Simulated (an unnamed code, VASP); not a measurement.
**Cross-check of Sn between VASP and the unnamed code**

Wanted: the spread between two codes on one cell, functional and k mesh. The cell is taken from a series of runs on this material, whose earlier steps may have relaxed, scaled, displaced or heated it; both programs get it as it stands.

Calculated with the unnamed code; plane waves, with VASP 6.6.1 beside it; LDA.

This is not the structure that Sn takes at ambient pressure and room temperature (diamond type or space group No. 141); it is a model or a phase of other conditions.

**1. Starting point**

The structure is trigonal, space group R-3m (No. 166). Conventional cell: a = 4.760 Å, b = 4.760 Å, c = 10.966 Å, α = 90.00°, β = 90.00°, γ = 120.00°. Nearest to Sn lie 4 Sn at 2.82 to 2.87 Å.

Structure file:

```cif
data_structure
_symmetry_space_group_name_H-M 'P 1'
_symmetry_Int_Tables_number 1
_cell_length_a 4.5729
_cell_length_b 4.5729
_cell_length_c 4.5729
_cell_angle_alpha 62.719
_cell_angle_beta 62.719
_cell_angle_gamma 62.719
_cell_volume 71.71
loop_
_atom_site_label
_atom_site_type_symbol
_atom_site_fract_x
_atom_site_fract_y
_atom_site_fract_z
_atom_site_occupancy
Sn1 Sn 0.49656 0.49656 0.49656 1
Sn2 Sn 0.75344 0.75344 0.75344 1
```

**2. VASP: zone-centre phonons, LDA**

Second derivatives magnify differences that forces hide, and they need a tight electronic threshold.

Lines of VASP's logs that name or quote its potential files are left out.

The input, INCAR:

```
SYSTEM = Sn
PREC = Accurate
ENCUT = 500
EDIFF = 1E-08
NELM = 120
ISMEAR = 0
SIGMA = 0.015
LREAL = .FALSE.
ALGO = Normal
GGA = PW92
NBANDS = 20
LORBIT = 11
LWAVE = .FALSE.
LCHARG = .FALSE.
ISIF = 2
ISYM = 2
IBRION = 8
LASPH = .TRUE.
GGA_COMPAT = .FALSE.
KPAR = 2
```

The input, POSCAR:

```
Sn
1.0
   -0.1333266888      3.2321778856      3.2321778856
    3.2321778856     -0.1333266888      3.2321778856
    3.2321778856      3.2321778856     -0.1333266888
Sn
2
Direct
    0.4965579180      0.4965579180      0.4965579180
    0.7534420820      0.7534420820      0.7534420820
```

The input, KPOINTS:

```
Points of the shifted mesh
1728
Reciprocal
 0.0416666667  0.0416666667  0.0416666667 1
 0.0416666667  0.0416666667  0.1250000000 1
 0.0416666667  0.0416666667  0.2083333333 1
 0.0416666667  0.0416666667  0.2916666667 1
 0.0416666667  0.0416666667  0.3750000000 1
 0.0416666667  0.0416666667  0.4583333333 1
 0.0416666667  0.0416666667  0.5416666667 1
 0.0416666667  0.0416666667  0.6250000000 1
 0.0416666667  0.0416666667  0.7083333333 1
 0.0416666667  0.0416666667  0.7916666667 1
 0.0416666667  0.0416666667  0.8750000000 1
 0.0416666667  0.0416666667  0.9583333333 1
 0.0416666667  0.1250000000  0.0416666667 1
 0.0416666667  0.1250000000  0.1250000000 1
 0.0416666667  0.1250000000  0.2083333333 1
 0.0416666667  0.1250000000  0.2916666667 1
 0.0416666667  0.1250000000  0.3750000000 1
 0.0416666667  0.1250000000  0.4583333333 1
 0.0416666667  0.1250000000  0.5416666667 1
 0.0416666667  0.1250000000  0.6250000000 1
 0.0416666667  0.1250000000  0.7083333333 1
 0.0416666667  0.1250000000  0.7916666667 1
 0.0416666667  0.1250000000  0.8750000000 1
 0.0416666667  0.1250000000  0.9583333333 1
 0.0416666667  0.2083333333  0.0416666667 1
 0.0416666667  0.2083333333  0.1250000000 1
 0.0416666667  0.2083333333  0.2083333333 1
 0.0416666667  0.2083333333  0.2916666667 1
 0.0416666667  0.2083333333  0.3750000000 1
 0.0416666667  0.2083333333  0.4583333333 1
 0.0416666667  0.2083333333  0.5416666667 1
 0.0416666667  0.2083333333  0.6250000000 1
 0.0416666667  0.2083333333  0.7083333333 1
 0.0416666667  0.2083333333  0.7916666667 1
 0.0416666667  0.2083333333  0.8750000000 1
 0.0416666667  0.2083333333  0.9583333333 1
 0.0416666667  0.2916666667  0.0416666667 1
 0.0416666667  0.2916666667  0.1250000000 1
 0.0416666667  0.2916666667  0.2083333333 1
 0.0416666667  0.2916666667  0.2916666667 1
 0.0416666667  0.2916666667  0.3750000000 1
 0.0416666667  0.2916666667  0.4583333333 1
 0.0416666667  0.2916666667  0.5416666667 1
 0.0416666667  0.2916666667  0.6250000000 1
 0.0416666667  0.2916666667  0.7083333333 1
 0.0416666667  0.2916666667  0.7916666667 1
 0.0416666667  0.2916666667  0.8750000000 1
 0.0416666667  0.2916666667  0.9583333333 1
 0.0416666667  0.3750000000  0.0416666667 1
 0.0416666667  0.3750000000  0.1250000000 1
 0.0416666667  0.3750000000  0.2083333333 1
 0.0416666667  0.3750000000  0.2916666667 1
 0.0416666667  0.3750000000  0.3750000000 1
 0.0416666667  0.3750000000  0.4583333333 1
 0.0416666667  0.3750000000  0.5416666667 1
 0.0416666667  0.3750000000  0.6250000000 1
 0.0416666667  0.3750000000  0.7083333333 1
 0.0416666667  0.3750000000  0.7916666667 1
 0.0416666667  0.3750000000  0.8750000000 1
 0.0416666667  0.3750000000  0.9583333333 1
 0.0416666667  0.4583333333  0.0416666667 1
 0.0416666667  0.4583333333  0.1250000000 1
 0.0416666667  0.4583333333  0.2083333333 1
 0.0416666667  0.4583333333  0.2916666667 1
 0.0416666667  0.4583333333  0.3750000000 1
 0.0416666667  0.4583333333  0.4583333333 1
 0.0416666667  0.4583333333  0.5416666667 1
 0.0416666667  0.4583333333  0.6250000000 1
 0.0416666667  0.4583333333  0.7083333333 1
 0.0416666667  0.4583333333  0.7916666667 1
 0.0416666667  0.4583333333  0.8750000000 1
 0.0416666667  0.4583333333  0.9583333333 1
 0.0416666667  0.5416666667  0.0416666667 1
 0.0416666667  0.5416666667  0.1250000000 1
 0.0416666667  0.5416666667  0.2083333333 1
 0.0416666667  0.5416666667  0.2916666667 1
 0.0416666667  0.5416666667  0.3750000000 1
 0.0416666667  0.5416666667  0.4583333333 1
 0.0416666667  0.5416666667  0.5416666667 1
 0.0416666667  0.5416666667  0.6250000000 1
 0.0416666667  0.5416666667  0.7083333333 1
 0.0416666667  0.5416666667  0.7916666667 1
 0.0416666667  0.5416666667  0.8750000000 1
 0.0416666667  0.5416666667  0.9583333333 1
 0.0416666667  0.6250000000  0.0416666667 1
 0.0416666667  0.6250000000  0.1250000000 1
 0.0416666667  0.6250000000  0.2083333333 1
 0.0416666667  0.6250000000  0.2916666667 1
 0.0416666667  0.6250000000  0.3750000000 1
 0.0416666667  0.6250000000  0.4583333333 1
 0.0416666667  0.6250000000  0.5416666667 1
 0.0416666667  0.6250000000  0.6250000000 1
 0.0416666667  0.6250000000  0.7083333333 1
 0.0416666667  0.6250000000  0.7916666667 1
 0.0416666667  0.6250000000  0.8750000000 1
 0.0416666667  0.6250000000  0.9583333333 1
 0.0416666667  0.7083333333  0.0416666667 1
 0.0416666667  0.7083333333  0.1250000000 1
 0.0416666667  0.7083333333  0.2083333333 1
 0.0416666667  0.7083333333  0.2916666667 1
 0.0416666667  0.7083333333  0.3750000000 1
 0.0416666667  0.7083333333  0.4583333333 1
 0.0416666667  0.7083333333  0.5416666667 1
 0.0416666667  0.7083333333  0.6250000000 1
 0.0416666667  0.7083333333  0.7083333333 1
 0.0416666667  0.7083333333  0.7916666667 1
 0.0416666667  0.7083333333  0.8750000000 1
 0.0416666667  0.7083333333  0.9583333333 1
 0.0416666667  0.7916666667  0.0416666667 1
 0.0416666667  0.7916666667  0.1250000000 1
 0.0416666667  0.7916666667  0.2083333333 1
 0.0416666667  0.7916666667  0.2916666667 1
[... 1390 lines left out ...]
 0.8750000000  0.4583333333  0.1250000000 1
 0.8750000000  0.4583333333  0.2083333333 1
 0.8750000000  0.4583333333  0.2916666667 1
 0.8750000000  0.4583333333  0.3750000000 1
 0.8750000000  0.4583333333  0.4583333333 1
 0.8750000000  0.4583333333  0.5416666667 1
 0.8750000000  0.4583333333  0.6250000000 1
 0.8750000000  0.4583333333  0.7083333333 1
 0.8750000000  0.4583333333  0.7916666667 1
 0.8750000000  0.4583333333  0.8750000000 1
 0.8750000000  0.4583333333  0.9583333333 1
 0.8750000000  0.5416666667  0.0416666667 1
 0.8750000000  0.5416666667  0.1250000000 1
 0.8750000000  0.5416666667  0.2083333333 1
 0.8750000000  0.5416666667  0.2916666667 1
 0.8750000000  0.5416666667  0.3750000000 1
 0.8750000000  0.5416666667  0.4583333333 1
 0.8750000000  0.5416666667  0.5416666667 1
 0.8750000000  0.5416666667  0.6250000000 1
 0.8750000000  0.5416666667  0.7083333333 1
 0.8750000000  0.5416666667  0.7916666667 1
 0.8750000000  0.5416666667  0.8750000000 1
 0.8750000000  0.5416666667  0.9583333333 1
 0.8750000000  0.6250000000  0.0416666667 1
 0.8750000000  0.6250000000  0.1250000000 1
 0.8750000000  0.6250000000  0.2083333333 1
 0.8750000000  0.6250000000  0.2916666667 1
 0.8750000000  0.6250000000  0.3750000000 1
 0.8750000000  0.6250000000  0.4583333333 1
 0.8750000000  0.6250000000  0.5416666667 1
 0.8750000000  0.6250000000  0.6250000000 1
 0.8750000000  0.6250000000  0.7083333333 1
 0.8750000000  0.6250000000  0.7916666667 1
 0.8750000000  0.6250000000  0.8750000000 1
 0.8750000000  0.6250000000  0.9583333333 1
 0.8750000000  0.7083333333  0.0416666667 1
 0.8750000000  0.7083333333  0.1250000000 1
 0.8750000000  0.7083333333  0.2083333333 1
 0.8750000000  0.7083333333  0.2916666667 1
 0.8750000000  0.7083333333  0.3750000000 1
 0.8750000000  0.7083333333  0.4583333333 1
 0.8750000000  0.7083333333  0.5416666667 1
 0.8750000000  0.7083333333  0.6250000000 1
 0.8750000000  0.7083333333  0.7083333333 1
 0.8750000000  0.7083333333  0.7916666667 1
 0.8750000000  0.7083333333  0.8750000000 1
 0.8750000000  0.7083333333  0.9583333333 1
 0.8750000000  0.7916666667  0.0416666667 1
 0.8750000000  0.7916666667  0.1250000000 1
 0.8750000000  0.7916666667  0.2083333333 1
 0.8750000000  0.7916666667  0.2916666667 1
 0.8750000000  0.7916666667  0.3750000000 1
 0.8750000000  0.7916666667  0.4583333333 1
 0.8750000000  0.7916666667  0.5416666667 1
 0.8750000000  0.7916666667  0.6250000000 1
 0.8750000000  0.7916666667  0.7083333333 1
 0.8750000000  0.7916666667  0.7916666667 1
 0.8750000000  0.7916666667  0.8750000000 1
 0.8750000000  0.7916666667  0.9583333333 1
 0.8750000000  0.8750000000  0.0416666667 1
 0.8750000000  0.8750000000  0.1250000000 1
 0.8750000000  0.8750000000  0.2083333333 1
 0.8750000000  0.8750000000  0.2916666667 1
 0.8750000000  0.8750000000  0.3750000000 1
 0.8750000000  0.8750000000  0.4583333333 1
 0.8750000000  0.8750000000  0.5416666667 1
 0.8750000000  0.8750000000  0.6250000000 1
 0.8750000000  0.8750000000  0.7083333333 1
 0.8750000000  0.8750000000  0.7916666667 1
 0.8750000000  0.8750000000  0.8750000000 1
 0.8750000000  0.8750000000  0.9583333333 1
 0.8750000000  0.9583333333  0.0416666667 1
 0.8750000000  0.9583333333  0.1250000000 1
 0.8750000000  0.9583333333  0.2083333333 1
 0.8750000000  0.9583333333  0.2916666667 1
 0.8750000000  0.9583333333  0.3750000000 1
 0.8750000000  0.9583333333  0.4583333333 1
 0.8750000000  0.9583333333  0.5416666667 1
 0.8750000000  0.9583333333  0.6250000000 1
 0.8750000000  0.9583333333  0.7083333333 1
 0.8750000000  0.9583333333  0.7916666667 1
 0.8750000000  0.9583333333  0.8750000000 1
 0.8750000000  0.9583333333  0.9583333333 1
 0.9583333333  0.0416666667  0.0416666667 1
 0.9583333333  0.0416666667  0.1250000000 1
 0.9583333333  0.0416666667  0.2083333333 1
 0.9583333333  0.0416666667  0.2916666667 1
 0.9583333333  0.0416666667  0.3750000000 1
 0.9583333333  0.0416666667  0.4583333333 1
 0.9583333333  0.0416666667  0.5416666667 1
 0.9583333333  0.0416666667  0.6250000000 1
 0.9583333333  0.0416666667  0.7083333333 1
 0.9583333333  0.0416666667  0.7916666667 1
 0.9583333333  0.0416666667  0.8750000000 1
 0.9583333333  0.0416666667  0.9583333333 1
 0.9583333333  0.1250000000  0.0416666667 1
 0.9583333333  0.1250000000  0.1250000000 1
 0.9583333333  0.1250000000  0.2083333333 1
 0.9583333333  0.1250000000  0.2916666667 1
 0.9583333333  0.1250000000  0.3750000000 1
 0.9583333333  0.1250000000  0.4583333333 1
 0.9583333333  0.1250000000  0.5416666667 1
 0.9583333333  0.1250000000  0.6250000000 1
 0.9583333333  0.1250000000  0.7083333333 1
 0.9583333333  0.1250000000  0.7916666667 1
 0.9583333333  0.1250000000  0.8750000000 1
 0.9583333333  0.1250000000  0.9583333333 1
 0.9583333333  0.2083333333  0.0416666667 1
 0.9583333333  0.2083333333  0.1250000000 1
 0.9583333333  0.2083333333  0.2083333333 1
 0.9583333333  0.2083333333  0.2916666667 1
 0.9583333333  0.2083333333  0.3750000000 1
 0.9583333333  0.2083333333  0.4583333333 1
 0.9583333333  0.2083333333  0.5416666667 1
 0.9583333333  0.2083333333  0.6250000000 1
 0.9583333333  0.2083333333  0.7083333333 1
 0.9583333333  0.2083333333  0.7916666667 1
 0.9583333333  0.2083333333  0.8750000000 1
 0.9583333333  0.2083333333  0.9583333333 1
 0.9583333333  0.2916666667  0.0416666667 1
 0.9583333333  0.2916666667  0.1250000000 1
 0.9583333333  0.2916666667  0.2083333333 1
 0.9583333333  0.2916666667  0.2916666667 1
 0.9583333333  0.2916666667  0.3750000000 1
 0.9583333333  0.2916666667  0.4583333333 1
 0.9583333333  0.2916666667  0.5416666667 1
 0.9583333333  0.2916666667  0.6250000000 1
 0.9583333333  0.2916666667  0.7083333333 1
 0.9583333333  0.2916666667  0.7916666667 1
 0.9583333333  0.2916666667  0.8750000000 1
 0.9583333333  0.2916666667  0.9583333333 1
 0.9583333333  0.3750000000  0.0416666667 1
 0.9583333333  0.3750000000  0.1250000000 1
 0.9583333333  0.3750000000  0.2083333333 1
 0.9583333333  0.3750000000  0.2916666667 1
 0.9583333333  0.3750000000  0.3750000000 1
 0.9583333333  0.3750000000  0.4583333333 1
 0.9583333333  0.3750000000  0.5416666667 1
 0.9583333333  0.3750000000  0.6250000000 1
 0.9583333333  0.3750000000  0.7083333333 1
 0.9583333333  0.3750000000  0.7916666667 1
 0.9583333333  0.3750000000  0.8750000000 1
 0.9583333333  0.3750000000  0.9583333333 1
 0.9583333333  0.4583333333  0.0416666667 1
 0.9583333333  0.4583333333  0.1250000000 1
 0.9583333333  0.4583333333  0.2083333333 1
 0.9583333333  0.4583333333  0.2916666667 1
 0.9583333333  0.4583333333  0.3750000000 1
 0.9583333333  0.4583333333  0.4583333333 1
 0.9583333333  0.4583333333  0.5416666667 1
 0.9583333333  0.4583333333  0.6250000000 1
 0.9583333333  0.4583333333  0.7083333333 1
 0.9583333333  0.4583333333  0.7916666667 1
 0.9583333333  0.4583333333  0.8750000000 1
 0.9583333333  0.4583333333  0.9583333333 1
 0.9583333333  0.5416666667  0.0416666667 1
 0.9583333333  0.5416666667  0.1250000000 1
 0.9583333333  0.5416666667  0.2083333333 1
 0.9583333333  0.5416666667  0.2916666667 1
 0.9583333333  0.5416666667  0.3750000000 1
 0.9583333333  0.5416666667  0.4583333333 1
 0.9583333333  0.5416666667  0.5416666667 1
 0.9583333333  0.5416666667  0.6250000000 1
 0.9583333333  0.5416666667  0.7083333333 1
 0.9583333333  0.5416666667  0.7916666667 1
 0.9583333333  0.5416666667  0.8750000000 1
 0.9583333333  0.5416666667  0.9583333333 1
 0.9583333333  0.6250000000  0.0416666667 1
 0.9583333333  0.6250000000  0.1250000000 1
 0.9583333333  0.6250000000  0.2083333333 1
 0.9583333333  0.6250000000  0.2916666667 1
 0.9583333333  0.6250000000  0.3750000000 1
 0.9583333333  0.6250000000  0.4583333333 1
 0.9583333333  0.6250000000  0.5416666667 1
 0.9583333333  0.6250000000  0.6250000000 1
 0.9583333333  0.6250000000  0.7083333333 1
 0.9583333333  0.6250000000  0.7916666667 1
 0.9583333333  0.6250000000  0.8750000000 1
 0.9583333333  0.6250000000  0.9583333333 1
 0.9583333333  0.7083333333  0.0416666667 1
 0.9583333333  0.7083333333  0.1250000000 1
 0.9583333333  0.7083333333  0.2083333333 1
 0.9583333333  0.7083333333  0.2916666667 1
 0.9583333333  0.7083333333  0.3750000000 1
 0.9583333333  0.7083333333  0.4583333333 1
 0.9583333333  0.7083333333  0.5416666667 1
 0.9583333333  0.7083333333  0.6250000000 1
 0.9583333333  0.7083333333  0.7083333333 1
 0.9583333333  0.7083333333  0.7916666667 1
 0.9583333333  0.7083333333  0.8750000000 1
 0.9583333333  0.7083333333  0.9583333333 1
 0.9583333333  0.7916666667  0.0416666667 1
 0.9583333333  0.7916666667  0.1250000000 1
 0.9583333333  0.7916666667  0.2083333333 1
 0.9583333333  0.7916666667  0.2916666667 1
 0.9583333333  0.7916666667  0.3750000000 1
 0.9583333333  0.7916666667  0.4583333333 1
 0.9583333333  0.7916666667  0.5416666667 1
 0.9583333333  0.7916666667  0.6250000000 1
 0.9583333333  0.7916666667  0.7083333333 1
 0.9583333333  0.7916666667  0.7916666667 1
 0.9583333333  0.7916666667  0.8750000000 1
 0.9583333333  0.7916666667  0.9583333333 1
 0.9583333333  0.8750000000  0.0416666667 1
 0.9583333333  0.8750000000  0.1250000000 1
 0.9583333333  0.8750000000  0.2083333333 1
 0.9583333333  0.8750000000  0.2916666667 1
 0.9583333333  0.8750000000  0.3750000000 1
 0.9583333333  0.8750000000  0.4583333333 1
 0.9583333333  0.8750000000  0.5416666667 1
 0.9583333333  0.8750000000  0.6250000000 1
 0.9583333333  0.8750000000  0.7083333333 1
 0.9583333333  0.8750000000  0.7916666667 1
 0.9583333333  0.8750000000  0.8750000000 1
 0.9583333333  0.8750000000  0.9583333333 1
 0.9583333333  0.9583333333  0.0416666667 1
 0.9583333333  0.9583333333  0.1250000000 1
 0.9583333333  0.9583333333  0.2083333333 1
 0.9583333333  0.9583333333  0.2916666667 1
 0.9583333333  0.9583333333  0.3750000000 1
 0.9583333333  0.9583333333  0.4583333333 1
 0.9583333333  0.9583333333  0.5416666667 1
 0.9583333333  0.9583333333  0.6250000000 1
 0.9583333333  0.9583333333  0.7083333333 1
 0.9583333333  0.9583333333  0.7916666667 1
 0.9583333333  0.9583333333  0.8750000000 1
 0.9583333333  0.9583333333  0.9583333333 1
```

Potentials, in the order of the species: Sn_d (LDA family, release 64).

Started as:

```sh
$ mpirun -np 2 vasp_std
```

Numbers of over 12 decimals in the logs are rounded to 6 here.

What it wrote:

```text
[banner, memory and clock lines left out]
running    2 mpi-ranks, on    1 nodes
 distrk:  each k-point on    1 cores,    2 groups
 distr:  one band on    1 cores,    1 groups

 POSCAR found type information on POSCAR Sn
 POSCAR found :  1 types and       2 ions
|                                                                             |
|               ----> ADVICE to this user running VASP <----                  |
|                                                                             |
|     You enforced a specific xc type in the INCAR file but a different       |
|     [... a line on the potential file left out ...]
|     I HOPE YOU KNOW WHAT YOU ARE DOING!                                     |
|                                                                             |

 LDA part: xc-table for (Slater(with rela. corr.)+PW92), standard interpolation
 POSCAR, INCAR and KPOINTS ok, starting setup
 FFT: planning ... GRIDC
 FFT: planning ... GRID_SOFT
 FFT: planning ... GRID
 WAVECAR not read
 entering main loop
       N       E                     dE             d eps       ncg     rms          rms(c)
DAV:   1     0.221648358903E+03    0.22165E+03   -0.14770E+04 69552   0.196E+03
DAV:   2     0.148157598365E+02   -0.20683E+03   -0.20317E+03 69284   0.437E+02
DAV:   3    -0.820543781877E+01   -0.23021E+02   -0.22884E+02 79260   0.143E+02
DAV:   4    -0.896285800453E+01   -0.75742E+00   -0.75702E+00 78404   0.294E+01
DAV:   5    -0.898938532225E+01   -0.26527E-01   -0.26527E-01 94300   0.539E+00    0.304E+00
DAV:   6    -0.891392842908E+01    0.75457E-01   -0.40435E-02 83336   0.220E+00    0.172E+00
DAV:   7    -0.887665762601E+01    0.37271E-01   -0.59970E-02 75044   0.218E+00    0.149E-01
DAV:   8    -0.887709567075E+01   -0.43804E-03   -0.57548E-03 79168   0.849E-01    0.522E-02
DAV:   9    -0.887716667971E+01   -0.71009E-04   -0.23804E-04 87856   0.120E-01    0.225E-02
DAV:  10    -0.887717393138E+01   -0.72517E-05   -0.19140E-05 78496   0.466E-02    0.358E-03
DAV:  11    -0.887717433959E+01   -0.40821E-06   -0.17391E-06 83248   0.100E-02    0.196E-03
DAV:  12    -0.887717437918E+01   -0.39584E-07   -0.39433E-07 93904   0.388E-03    0.667E-04
DAV:  13    -0.887717437507E+01    0.41123E-08   -0.46091E-08 62980   0.162E-03
   1 F= -.88771744E+01 E0= -.88771713E+01  d E =-.605401E-05
 Linear response reoptimize wavefunctions to high precision
DAV:   1    -0.887717437528E+01   -0.21782E-09   -0.12019E-08 80092   0.110E-03
DAV:   2    -0.887717437532E+01   -0.35470E-10   -0.40648E-10 40884   0.198E-04
 Linear response DOF=           1
 Linear response progress:
  Degree of freedom:   1/  1
       N       E                     dE             d eps       ncg     rms          rms(c)
RMM:   1    -0.216772657171E+00   -0.21677E+00    0.56367E-01 86830   0.101E+01
RMM:   2    -0.223610844616E+00   -0.68382E-02   -0.19934E-02121238   0.116E+00    0.654E-02
RMM:   3    -0.223745009602E+00   -0.13416E-03   -0.16104E-03127279   0.324E-01    0.297E-02
RMM:   4    -0.223627106518E+00    0.11790E-03   -0.11724E-04126343   0.979E-02    0.106E-02
RMM:   5    -0.223611538353E+00    0.15568E-04   -0.15135E-05129792   0.321E-02    0.413E-03
RMM:   6    -0.223614692673E+00   -0.31543E-05   -0.13353E-06130401   0.949E-03    0.166E-03
RMM:   7    -0.223616305413E+00   -0.16127E-05   -0.26581E-07127999   0.332E-03    0.465E-04
RMM:   8    -0.223614272475E+00    0.20329E-05   -0.18693E-08130498   0.124E-03    0.223E-04
RMM:   9    -0.223613710212E+00    0.56226E-06   -0.15302E-09133177   0.481E-04    0.322E-05
RMM:  10    -0.223613811512E+00   -0.10130E-06   -0.11128E-09137420   0.200E-04    0.182E-05
RMM:  11    -0.223613762583E+00    0.48929E-07   -0.36313E-08134012   0.985E-05    0.542E-06
RMM:  12    -0.223613783906E+00   -0.21323E-07    0.77514E-11138076   0.550E-05    0.342E-06
RMM:  13    -0.223613778241E+00    0.56646E-08    0.50051E-10137520   0.359E-05    0.169E-06
 first order change of Fermi-energy  -0.18291E+00
 force on displaced ion       1 direction 1 :  -6.886  -0.208  -0.208
 Linear response finished
```

(Continued in part 2 of 2.)

[Lines on the potential files, build, host, timing and source positions are cut from VASP's logs without a mark.]

[Logs are printed without paths, hosts, clocks, repeated set-up lines and the standing remarks that a program may print on its own settings, such as how far it seeks lower states.]

[Hosts, paths, dates, database ids (printed as entryN), source tags and the programs' standing remarks are cut or masked in the printed files.]

[VASP runs that did not converge can be left out without a line of their own.]
